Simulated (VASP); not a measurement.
# TiSeS (P3m1) in VASP: notebook, part 2 of 2

VASP 6.6.1. The steps go on from the part before.

## (3) Relaxation of cell and atoms, PBEsol

INCAR

```
PREC = Accurate
ENCUT = 600
EDIFF = 1E-6
ISMEAR = 0
SIGMA = 0.1
LREAL = F
LASPH = T
NELM = 100
ALGO = Normal
ISIF = 3
LWAVE = F
LCHARG = F
GGA = PS
IBRION = 2
NSW = 100
EDIFFG = -0.005
```

KPOINTS

```
regular mesh
0
Gamma
  15 15 8
```

POSCAR

```
TiSeS
1.0
    3.4071765775      0.0000000000      0.0000000000
   -1.7035882887      2.9507014713      0.0000000000
    0.0000000000      0.0000000000      5.8767944575
Ti Se S
1 1 1
Direct
    0.3333333333      0.6666666667      0.9849207116
    0.6666666667      0.3333333333      0.2606429296
    0.0000000000      0.0000000000      0.7544373488
```

Potentials or basis: VASP PAW PBE potentials, release 64 (Ti_sv, Se, S).

Launch:

```
$ cat potpaw_PBE.64/Ti_sv/POTCAR potpaw_PBE.64/Se/POTCAR potpaw_PBE.64/S/POTCAR > POTCAR
$ mpirun -np 1 vasp_std > vasp.out
```

OUTCAR:

```text
PREC = Accurate
   ENCUT = 600
   EDIFF = 1E-6
   ISMEAR = 0
   LREAL = F
   LASPH = T
   NELM = 100
   ISIF = 3
   GGA = PS
   IBRION = 2
   NSW = 100
   EDIFFG = -0.005

 ion  position               nearest neighbor table
   1  0.333  0.667  0.985-   3 2.39   3 2.39   3 2.39   2 2.55   2 2.55   2 2.55
   2  0.667  0.333  0.261-   1 2.55   1 2.55   1 2.55
   3  0.000  0.000  0.754-   1 2.39   1 2.39   1 2.39

  LATTYP: Found a hexagonal cell.
 ALAT       =     3.4071765775
 C/A-ratio  =     1.7248282629

  Lattice vectors:

 A1 = (   3.4071765775,   0.0000000000,   0.0000000000)
 A2 = (  -1.7035882887,   2.9507014713,   0.0000000000)
 A3 = (   0.0000000000,   0.0000000000,   5.8767944575)

Analysis of symmetry for initial positions (statically):
=====================================================================
 Subroutine PRICEL returns:
 Original cell was already a primitive cell.

 Routine SETGRP: Setting up the symmetry group for a
 hexagonal supercell.

 Subroutine GETGRP returns: Found  6 space group operations
 (whereof  6 operations were pure point group operations)
 out of a pool of 24 trial point group operations.

The static configuration has the point symmetry C_3v.

Analysis of symmetry for dynamics (positions and initial velocities):
=====================================================================
 Subroutine PRICEL returns:
 Original cell was already a primitive cell.

 Routine SETGRP: Setting up the symmetry group for a
 hexagonal supercell.

 Subroutine GETGRP returns: Found  6 space group operations
 (whereof  6 operations were pure point group operations)
 out of a pool of 24 trial point group operations.

The dynamic configuration has the point symmetry C_3v.

 Subroutine INISYM returns: Found  6 space group operations
 (whereof  6 operations are pure point group operations),
 and found     1 'primitive' translations

----------------------------------------------------------------------------------------

                                     Primitive cell

  volume of cell :      59.0827

  direct lattice vectors                    reciprocal lattice vectors
     3.407176578  0.000000000  0.000000000     0.293498143  0.169451232  0.000000000
    -1.703588289  2.950701471  0.000000000     0.000000000  0.338902464  0.000000000
     0.000000000  0.000000000  5.876794457     0.000000000  0.000000000  0.170160792

  length of vectors
     3.407176578  3.407176577  5.876794457     0.338902464  0.338902464  0.170160792

  position of ions in fractional coordinates (direct lattice)
     0.333333333  0.666666667  0.984920712
     0.666666667  0.333333333  0.260642930
     0.000000000  0.000000000  0.754437349

  ion indices of the primitive-cell ions
   primitive index   ion index
                 1           1
                 2           2
                 3           3

----------------------------------------------------------------------------------------

 KPOINTS: regular mesh

Automatic generation of k-mesh.
[... 26 lines left out ...]
  0.200000  0.000000  0.000000      6.000000
  0.266667 -0.000000  0.000000      6.000000
  0.333333  0.000000  0.000000      6.000000
[... 16 lines left out ...]
  0.333333  0.200000  0.000000     12.000000
  0.400000  0.200000  0.000000      6.000000
 [... further k-points ...]
   k-points           NKPTS =    192   k-points in BZ     NKDIM =    192   number of bands    NBANDS=     16
   number of dos      NEDOS =    301   number of ions     NIONS =      3
   total plane-waves  NPLWV =  37632
   dimension x,y,z NGX =    28 NGY =   28 NGZ =   48
   dimension x,y,z NGXF=    56 NGYF=   56 NGZF=   96
   ions per type =               1   1   1
   NGX,Y,Z   is equivalent  to a cutoff of  13.66, 13.66, 13.58 a.u.
   NGXF,Y,Z  is equivalent  to a cutoff of  27.32, 27.32, 27.16 a.u.
 SYSTEM =  unknown system
   PREC   = accura    normal or accurate (medium, high low for compatibility)
   ISTART =      0    job   : 0-new  1-cont  2-samecut
   ICHARG =      2    charge: 1-file 2-atom 10-const
   ISPIN  =      1    spin polarized calculation?
   LNONCOLLINEAR =      F non collinear calculations
   LSORBIT =      F    spin-orbit coupling
   LASPH  =      T    aspherical Exc in radial PAW
   ENCUT  =  600.0 eV  44.10 Ry    6.64 a.u.   6.80  6.80 11.74*2*pi/ulx,y,z
   NELM   =    100;   NELMIN=  2; NELMDL= -5     # of ELM steps
   EDIFF  = 0.1E-05   stopping-criterion for ELM
   LREAL  =      F    real-space projection
   EDIFFG = -.5E-02   stopping-criterion for IOM
   NSW    =    100    number of steps for IOM
   IBRION =      2    ionic relax: 0-MD 1-quasi-New 2-CG
   NFREE  =      1    steps in history (QN), initial steepest desc. (CG)
   ISIF   =      3    stress and relaxation
   ISYM   =      2    0-nonsym 1-usesym 2-fastsym
   POTIM  = 0.5000    time-step for ionic-motion
   TEBEG  =    0.0;   TEEND  =   0.0 temperature during run
   PSTRESS=    0.0 pullay stress
   NELECT =      24.0000    total number of electrons
   NUPDOWN=      -1.0000    fix difference up-down
   EMIN   =  10.00;   EMAX   =-10.00  energy-range for DOS
   EFERMI =   0.00;   METHOD = LEGACY
   ISMEAR =     0;   SIGMA  =   0.10  broadening in eV -4-tet -1-fermi 0-gaus
   EFERMI_NEDOS =   21; number of points for ismear=-14 and -15
   IALGO  =     38    algorithm
   IMIX   =      4    mixing-type and parameters
     AMIX     =   0.40;   BMIX     =  1.00
     AMIX_MAG =   1.60;   BMIX_MAG =  1.00
  volume/ion in A,a.u.               =      19.69       132.90
  Fermi-wavevector in a.u.,A,eV,Ry     =   1.212435  2.291170 20.000543  1.469998
  Thomas-Fermi vector in A             =   2.347919
   LORBIT       =      0    0 simple, 1 ext, 2 COOP (PROOUT), +10 PAW based schemes
   GGA     = PS    functional components
   LHFCALC =     F    Hartree Fock is set to
   AEXX    =    0.0000 exact exchange contribution
   IVDW    =     0    specifies the selected vdW correction
   LEPSILON=     F    determine dielectric tensor
   LRPA    =     F    only Hartree local field effects (RPA)
 conjugate gradient relaxation of ions
 non-spin polarized calculation
 Gauss-broadening in eV      SIGMA  =   0.10
  energy-cutoff  :      600.00
  volume of cell :       59.08
 maximum number of plane-waves:      1995
   NGX = 13   NGY = 13   NGZ = 23

--------------------------------------- Ionic step        1  -------------------------------------------

 number of electron      24.0000002 magnetization

 Free energy of the ion-electron system (eV)
  ---------------------------------------------------
  ext. energy  EPLUGINS =         0.00000000
  ---------------------------------------------------
  free energy    TOTEN  =       -20.31807390 eV

  energy without entropy =      -20.31432047  energy(sigma->0) =      -20.31619718

------------------------ aborting loop because EDIFF is reached ----------------------------------------

  FORCE on cell =-STRESS in cart. coord.  units (eV):
  Direction    XX          YY          ZZ          XY          YZ          ZX
  --------------------------------------------------------------------------------------
  -------------------------------------------------------------------------------------
  Total        0.0342911      0.0342911      0.0634432      0.0000000      0.0000000      0.0000000
  in kB        0.9298900      0.9298900      1.7204222      0.0000000      0.0000000      0.0000000
  external PRESSURE =       1.1934007 kB  Pullay stress =       0.0000000 kB
[... 98 lines left out ...]
--------------------------------------- Ionic step        4  -------------------------------------------

 number of electron      24.0000002 magnetization

 Free energy of the ion-electron system (eV)
  ---------------------------------------------------
  ext. energy  EPLUGINS =         0.00000000
  ---------------------------------------------------
  free energy    TOTEN  =       -20.31810428 eV

  energy without entropy =      -20.31434223  energy(sigma->0) =      -20.31622326

 E-fermi :   5.3874     XC(G=0): -10.3854

 val. band max:        5.3761782304   @ k =   0.0000   0.4667   0.2500
 cond. band min:       5.4143656007   @ k =   0.0000   0.0667   0.3750
 fundamental gap:      0.0381873703
 Fermi energy:         5.3873907101

 k-point     1 :       0.0000    0.0000    0.0000
  band No.  band energies     occupation
      1     -51.8745      2.00000
      2     -28.2160      2.00000
      3     -28.1850      2.00000
      4     -28.1850      2.00000
      5      -8.6995      2.00000
      6      -7.1142      2.00000
[... 433 lines left out ...]
      3     -28.2452      2.00000
      4     -28.1854      2.00000
      5      -6.8201      2.00000
      6      -6.7205      2.00000
[... 8 lines left out ...]
     15       7.2485      0.00000
     16       8.3283      0.00000

 [... further k-points ...]
[... 5 lines left out ...]
  --------------------------------------------------------------------------------------
  -------------------------------------------------------------------------------------
  Total       -0.0115146     -0.0115146     -0.0016667     -0.0000000      0.0000000     -0.0000000
  in kB       -0.3119476     -0.3119476     -0.0451541     -0.0000000      0.0000000     -0.0000000
  external PRESSURE =      -0.2230164 kB  Pullay stress =       0.0000000 kB
[... 18 lines left out ...]
  FREE ENERGIE OF THE ION-ELECTRON SYSTEM (eV)
  ---------------------------------------------------
  free  energy   TOTEN  =       -20.3181042841 eV

  energy  without entropy=      -20.3143422319  energy(sigma->0) =      -20.31622326

 reached required accuracy - stopping structural energy minimisation
```

CONTCAR:

```text
TiSeS
   1.00000000000000
     3.4080296570058768    0.0000000000000145    0.0000000000000000
    -1.7040148284529135    2.9514402598235341   -0.0000000000000000
     0.0000000000000000    0.0000000000000000    5.8795167754792566
  Ti              Se              S
     1     1     1
Direct
     0.3333333332999970    0.6666666667000030    0.9848846592124375
     0.6666666667000030    0.3333333332999970    0.2607315792702849
     1.0000000000000000    1.0000000000000000    0.7543847515172815

  0.00000000E+00  0.00000000E+00  0.00000000E+00
  0.00000000E+00  0.00000000E+00  0.00000000E+00
  0.00000000E+00  0.00000000E+00  0.00000000E+00
```

Wall time 4.6 min (1 thread of Intel Xeon Platinum 8488C (Sapphire Rapids), shared host); peak memory 0.4 GiB.

What came out:

| Property | Result |
| --- | --- |
| Free energy | -20.3181 eV |
| Relaxed volume | 19.71 Å³/atom |
| Relaxed cell | a = 3.408 Å, b = 3.408 Å, c = 5.880 Å, α = 90.00°, β = 90.00°, γ = 120.00° |
| Space group after relaxing (to 0.05 Å) | P3m1 (No. 156) |
| Energy gained by relaxing | 0.0 meV/atom |
| Ionic steps | 4 |
| Pressure after relaxing | 0.0 GPa |
| Largest force after relaxing | 0.004 eV/Å |
| Band gap on the k mesh | none (metal or under the smearing width) |

Forces in eV/Å, atoms in the order of the input:
```
Ti   0.000  0.000 -0.004
Se   0.000  0.000  0.004
S    0.000  0.000  0.000
```

Final structure:
```
Ti Se S
1.0
     3.40803    0.00000    0.00000
    -1.70401    2.95144    0.00000
     0.00000    0.00000    5.87952
Ti Se S
1 1 1
Direct
  0.33333 0.66667 0.98488
  0.66667 0.33333 0.26073
  0.00000 0.00000 0.75438
```

Levels at points of the mesh, in eV from the Fermi level:
```csv
k point,band 8,band 9,band 10,band 11,band 12,band 13,band 14,band 15,band 16
"(0.00, 0.00, 0.00)",-2.66,-2.66,-0.22,0.51,0.51,0.56,0.56,0.87,3.55
"(0.00, 0.00, 0.50)",-2.74,-2.62,-2.62,0.37,0.37,0.49,0.49,1.41,3.87
```

Caveat: the PAW data sets were made with another functional, which shifts forces and pressure a little; this functional lacks dispersion, which binds the layers, so the pressure and a relaxed spacing across them are unreliable.
